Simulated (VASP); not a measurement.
# TiSb2 (I4/mcm) in VASP: a series of runs, part 2 of 2

VASP 6.6.1. The steps go on from the part before.

**3. Single point, PBEsol**

This run uses another cell than the first one, of 20.64 Å³/atom, 1.043 times its volume.

File INCAR:

```
SYSTEM = TiSb2
PREC = Accurate ; ENCUT = 520
EDIFF = 1E-6 ; ISMEAR = -1
SIGMA = 0.1 ; LREAL = .False.
LASPH = .True. ; NELM = 80
ALGO = Normal ; ISIF = 2
LWAVE = .False. ; LCHARG = .False.
GGA = PS ; NBANDS = 31
```

File KPOINTS:

```
regular mesh
0
Gamma
  6 6 6
  0 0 0
```

File POSCAR:

```
TiSb2
1.0
   -3.2849944830      3.2849944830      2.8696843697
    3.2849944830     -3.2849944830      2.8696843697
    3.2849944830      3.2849944830     -2.8696843697
Ti Sb
2 4
Direct
    0.2500000000      0.2500000000      0.0000000000
    0.7500000000      0.7500000000      0.0000000000
    0.6515600000      0.1515600000      0.8031200000
    0.1515600000      0.3484400000      0.5000000000
    0.3484400000      0.8484400000      0.1968800000
    0.8484400000      0.6515600000      0.5000000000
```

Potentials or basis: VASP PAW PBE potentials, release 64 (Ti_sv, Sb).

Run with:

```bash
$ cat potpaw_PBE.64/Ti_sv/POTCAR potpaw_PBE.64/Sb/POTCAR > POTCAR
$ mpirun -np 1 vasp_std > vasp.out
```

OUTCAR:

```text
SYSTEM = TiSb2
   PREC = Accurate
   ENCUT = 520
   EDIFF = 1E-6
   ISMEAR = -1
   LREAL = .False.
   LASPH = .True.
   NELM = 80
   ISIF = 2
   GGA = PS

 ion  position               nearest neighbor table
   1  0.250  0.250  0.000-   2 2.87   2 2.87   4 2.88   4 2.88   6 2.88   6 2.88   3 2.88   5 2.88
                             3 2.88   5 2.88
   2  0.750  0.750  0.000-   1 2.87   1 2.87   6 2.88   6 2.88   4 2.88   4 2.88   5 2.88   3 2.88
                             5 2.88   3 2.88
   3  0.652  0.152  0.803-   5 2.82   2 2.88   1 2.88   2 2.88   1 2.88   5 3.40   5 3.40   6 3.49
                             4 3.49   4 3.49   6 3.49   6 3.53   4 3.53   4 3.53   6 3.53
   4  0.152  0.348  0.500-   6 2.82   1 2.88   2 2.88   1 2.88   2 2.88   6 3.40   6 3.40   5 3.49
                             3 3.49   3 3.49   5 3.49   3 3.53   5 3.53   3 3.53   5 3.53
   5  0.348  0.848  0.197-   3 2.82   1 2.88   2 2.88   1 2.88   2 2.88   3 3.40   3 3.40   6 3.49
                             4 3.49   6 3.49   4 3.49   6 3.53   4 3.53   6 3.53   4 3.53
   6  0.848  0.652  0.500-   4 2.82   2 2.88   1 2.88   2 2.88   1 2.88   4 3.40   4 3.40   5 3.49
                             3 3.49   3 3.49   5 3.49   3 3.53   5 3.53   5 3.53   3 3.53

  LATTYP: Found a body centered tetragonal cell.
 ALAT       =     6.5699889660
 C/A-ratio  =     0.8735735736

  Lattice vectors:

 A1 = (  -3.2849944830,   3.2849944830,   2.8696843697)
 A2 = (   3.2849944830,  -3.2849944830,   2.8696843697)
 A3 = (   3.2849944830,   3.2849944830,  -2.8696843697)

Analysis of symmetry for initial positions (statically):
=====================================================================
 Subroutine PRICEL returns:
 Original cell was already a primitive cell.

 Routine SETGRP: Setting up the symmetry group for a
 body centered tetragonal supercell.

 Subroutine GETGRP returns: Found 16 space group operations
 (whereof  8 operations were pure point group operations)
 out of a pool of 16 trial point group operations.

The static configuration has the point symmetry C_4h.
 The point group associated with its full space group is D_4h.

Analysis of symmetry for dynamics (positions and initial velocities):
=====================================================================
 Subroutine PRICEL returns:
 Original cell was already a primitive cell.

 Routine SETGRP: Setting up the symmetry group for a
 body centered tetragonal supercell.

 Subroutine GETGRP returns: Found 16 space group operations
 (whereof  8 operations were pure point group operations)
 out of a pool of 16 trial point group operations.

The dynamic configuration has the point symmetry C_4h.
 The point group associated with its full space group is D_4h.

 Subroutine INISYM returns: Found 16 space group operations
 (whereof  8 operations are pure point group operations),
 and found     1 'primitive' translations

----------------------------------------------------------------------------------------

                                     Primitive cell

  volume of cell :     123.8692

  direct lattice vectors                    reciprocal lattice vectors
    -3.284994483  3.284994483  2.869684370     0.000000000  0.152207257  0.174235190
     3.284994483 -3.284994483  2.869684370     0.152207257  0.000000000  0.174235190
     3.284994483  3.284994483 -2.869684370     0.152207257  0.152207257  0.000000000

  length of vectors
[... 52 lines left out ...]
  0.333333  0.166667 -0.000000     16.000000
[... 16 lines left out ...]
 -0.333333 -0.333333  0.166667      8.000000
 -0.166667 -0.333333  0.166667      8.000000
 [... further k-points ...]
   k-points           NKPTS =     30   k-points in BZ     NKDIM =     30   number of bands    NBANDS=     31
   number of dos      NEDOS =    301   number of ions     NIONS =      6
   total plane-waves  NPLWV =  74088
   dimension x,y,z NGX =    42 NGY =   42 NGZ =   42
   dimension x,y,z NGXF=    84 NGYF=   84 NGZF=   84
   ions per type =               2   4
   NGX,Y,Z   is equivalent  to a cutoff of  12.79, 12.79, 12.79 a.u.
   NGXF,Y,Z  is equivalent  to a cutoff of  25.57, 25.57, 25.57 a.u.
 SYSTEM =  TiSb2
   PREC   = accura    normal or accurate (medium, high low for compatibility)
   ISTART =      0    job   : 0-new  1-cont  2-samecut
   ICHARG =      2    charge: 1-file 2-atom 10-const
   ISPIN  =      1    spin polarized calculation?
   LNONCOLLINEAR =      F non collinear calculations
   LSORBIT =      F    spin-orbit coupling
   LASPH  =      T    aspherical Exc in radial PAW
   ENCUT  =  520.0 eV  38.22 Ry    6.18 a.u.  10.15 10.15 10.15*2*pi/ulx,y,z
   NELM   =     80;   NELMIN=  2; NELMDL= -5     # of ELM steps
   EDIFF  = 0.1E-05   stopping-criterion for ELM
   LREAL  =      F    real-space projection
   EDIFFG = 0.1E-04   stopping-criterion for IOM
   NSW    =      0    number of steps for IOM
   IBRION =     -1    ionic relax: 0-MD 1-quasi-New 2-CG
   NFREE  =      0    steps in history (QN), initial steepest desc. (CG)
   ISIF   =      2    stress and relaxation
   ISYM   =      2    0-nonsym 1-usesym 2-fastsym
   POTIM  = 0.5000    time-step for ionic-motion
   TEBEG  =    0.0;   TEEND  =   0.0 temperature during run
   PSTRESS=    0.0 pullay stress
   NELECT =      44.0000    total number of electrons
   NUPDOWN=      -1.0000    fix difference up-down
   EMIN   =  10.00;   EMAX   =-10.00  energy-range for DOS
   EFERMI =   0.00;   METHOD = LEGACY
   ISMEAR =    -1;   SIGMA  =   0.10  broadening in eV -4-tet -1-fermi 0-gaus
   EFERMI_NEDOS =   21; number of points for ismear=-14 and -15
   IALGO  =     38    algorithm
   IMIX   =      4    mixing-type and parameters
     AMIX     =   0.40;   BMIX     =  1.00
     AMIX_MAG =   1.60;   BMIX_MAG =  1.00
  volume/ion in A,a.u.               =      20.64       139.32
  Fermi-wavevector in a.u.,A,eV,Ry     =   1.159412  2.190972 18.289454  1.344237
  Thomas-Fermi vector in A             =   2.296005
   LORBIT       =      0    0 simple, 1 ext, 2 COOP (PROOUT), +10 PAW based schemes
   GGA     = PS    functional components
   LHFCALC =     F    Hartree Fock is set to
   AEXX    =    0.0000 exact exchange contribution
   IVDW    =     0    specifies the selected vdW correction
   LEPSILON=     F    determine dielectric tensor
   LRPA    =     F    only Hartree local field effects (RPA)
 non-spin polarized calculation
  energy-cutoff  :      520.00
  volume of cell :      123.87
 maximum number of plane-waves:      3394
 NGX is ok and might be reduce to    42
   NGX = 21   NGY = 21   NGZ = 21

 number of electron      44.0000001 magnetization

 Free energy of the ion-electron system (eV)
  ---------------------------------------------------
  ext. energy  EPLUGINS =         0.00000000
  ---------------------------------------------------
  free energy    TOTEN  =       -37.72724663 eV

  energy without entropy =      -37.65552276  energy(sigma->0) =      -37.69138470

 E-fermi :  10.0848     XC(G=0): -11.2610

 val. band max:       10.0683924023   @ k =  -0.3333  -0.3333   0.3333
 cond. band min:      10.0849860733   @ k =  -0.3333  -0.3333   0.1667
 fundamental gap:      0.0165936710
 Fermi energy:        10.0848209352

 k-point     1 :       0.0000    0.0000    0.0000
  band No.  band energies     occupation
      1     -46.5702      2.00000
      2     -46.5204      2.00000
      3     -23.1038      2.00000
      4     -23.0048      2.00000
      5     -23.0048      2.00000
      6     -22.9556      2.00000
[... 805 lines left out ...]
     30      13.4345      0.00000
     31      13.6880      0.00000

 [... further k-points ...]

------------------------ aborting loop because EDIFF is reached ----------------------------------------

  FORCE on cell =-STRESS in cart. coord.  units (eV):
  Direction    XX          YY          ZZ          XY          YZ          ZX
  --------------------------------------------------------------------------------------
  -------------------------------------------------------------------------------------
  Total        2.1838648      2.1838648      0.3276061      0.0000000      0.0000000      0.0000000
  in kB       28.2470382     28.2470382      4.2373971      0.0000000      0.0000000      0.0000000
  external PRESSURE =      20.2438245 kB  Pullay stress =       0.0000000 kB

 VOLUME and BASIS-vectors are now :
 -----------------------------------------------------------------------------
  energy-cutoff  :      520.00
  volume of cell :      123.87
      direct lattice vectors                 reciprocal lattice vectors
    -3.284994483  3.284994483  2.869684370     0.000000000  0.152207257  0.174235190
     3.284994483 -3.284994483  2.869684370     0.152207257  0.000000000  0.174235190
     3.284994483  3.284994483 -2.869684370     0.152207257  0.152207257  0.000000000

 POSITION                                       TOTAL-FORCE (eV/Angst)
 -----------------------------------------------------------------------------------
      0.00000      0.00000      1.43484        -0.000000      0.000000     -0.000000
      0.00000      0.00000      4.30453        -0.000000      0.000000     -0.000000
      0.99575      4.28074      0.00000         0.186746      0.186746     -0.000000
      2.28925      0.99575      0.00000        -0.186746      0.186746      0.000000
      2.28925     -0.99575      2.86968        -0.186746     -0.186746      0.000000
      0.99575      2.28925      2.86968         0.186746     -0.186746     -0.000000
 -----------------------------------------------------------------------------------
    total drift:                               -0.000000      0.000000     -0.000000

  FREE ENERGIE OF THE ION-ELECTRON SYSTEM (eV)
  ---------------------------------------------------
  free  energy   TOTEN  =       -37.7272466306 eV

  energy  without entropy=      -37.6555227618  energy(sigma->0) =      -37.69138470
```

OSZICAR:

```text
N       E                     dE             d eps       ncg     rms          rms(c)
DAV:   1     0.435144657311E+03    0.43514E+03   -0.19211E+04  1860   0.137E+03
DAV:   2     0.109232862340E+02   -0.42422E+03   -0.41043E+03  2035   0.399E+02
DAV:   3    -0.355528721508E+02   -0.46476E+02   -0.45321E+02  2987   0.117E+02
DAV:   4    -0.400252560596E+02   -0.44724E+01   -0.44424E+01  2932   0.308E+01
DAV:   5    -0.402887497108E+02   -0.26349E+00   -0.26344E+00  2535   0.597E+00    0.150E+01
DAV:   6    -0.391251120257E+02    0.11636E+01   -0.27860E+01  2698   0.334E+01    0.830E+00
DAV:   7    -0.378734485993E+02    0.12517E+01   -0.91405E+00  2580   0.198E+01    0.530E+00
DAV:   8    -0.377290346046E+02    0.14441E+00   -0.92931E-01  2392   0.688E+00    0.811E-01
DAV:   9    -0.377274641782E+02    0.15704E-02   -0.54997E-02  2770   0.169E+00    0.555E-01
DAV:  10    -0.377272779378E+02    0.18624E-03   -0.72818E-03  2799   0.686E-01    0.106E-01
DAV:  11    -0.377272712883E+02    0.66495E-05   -0.97939E-04  2475   0.227E-01    0.713E-02
DAV:  12    -0.377272480340E+02    0.23254E-04   -0.16961E-04  2746   0.913E-02    0.759E-03
DAV:  13    -0.377272466842E+02    0.13498E-05   -0.10421E-05  2487   0.268E-02    0.302E-03
DAV:  14    -0.377272466306E+02    0.53626E-07   -0.76551E-07  1544   0.565E-03
   1 F= -.37727247E+02 E0= -.37691385E+02  d E =-.717239E-01
```

stdout:

```text
POSCAR found type information on POSCAR TiSb
 POSCAR found :  2 types and       6 ions
 scaLAPACK will be used
 -----------------------------------------------------------------------------
|                                                                             |
|                                                                             |
|     You enforced a specific xc type in the INCAR file but a different       |
|     I HOPE YOU KNOW WHAT YOU ARE DOING!                                     |
|                                                                             |
 -----------------------------------------------------------------------------

 LDA part: xc-table for (Slater+PW92), standard interpolation
 POSCAR, INCAR and KPOINTS ok, starting setup
 FFT: planning ... GRIDC
 FFT: planning ... GRID_SOFT
 FFT: planning ... GRID
 WAVECAR not read
 entering main loop
```

Run time: 100 s. Hardware: 1 thread of Oxide Virtual Turin-like, shared host; peak memory 0.27 GiB.

Results:

| Property | Result |
| --- | --- |
| Free energy | -37.7272 eV |
| Pressure | 2.0 GPa |
| Largest force | 0.264 eV/Å |
| Band gap on the k mesh | zero (band 22 reaches 10.70 eV, above the bottom of band 23 at 10.05 eV) |

Forces on the atoms (eV/Å):
```
Ti   0.000  0.000  0.000
Ti   0.000  0.000  0.000
Sb   0.187  0.187  0.000
Sb  -0.187  0.187  0.000
Sb  -0.187 -0.187  0.000
Sb   0.187 -0.187  0.000
```

Caveat: the PAW data sets were made with another functional, which shifts forces and pressure a little; spin-orbit coupling is left out, which moves the levels of the heavy elements.
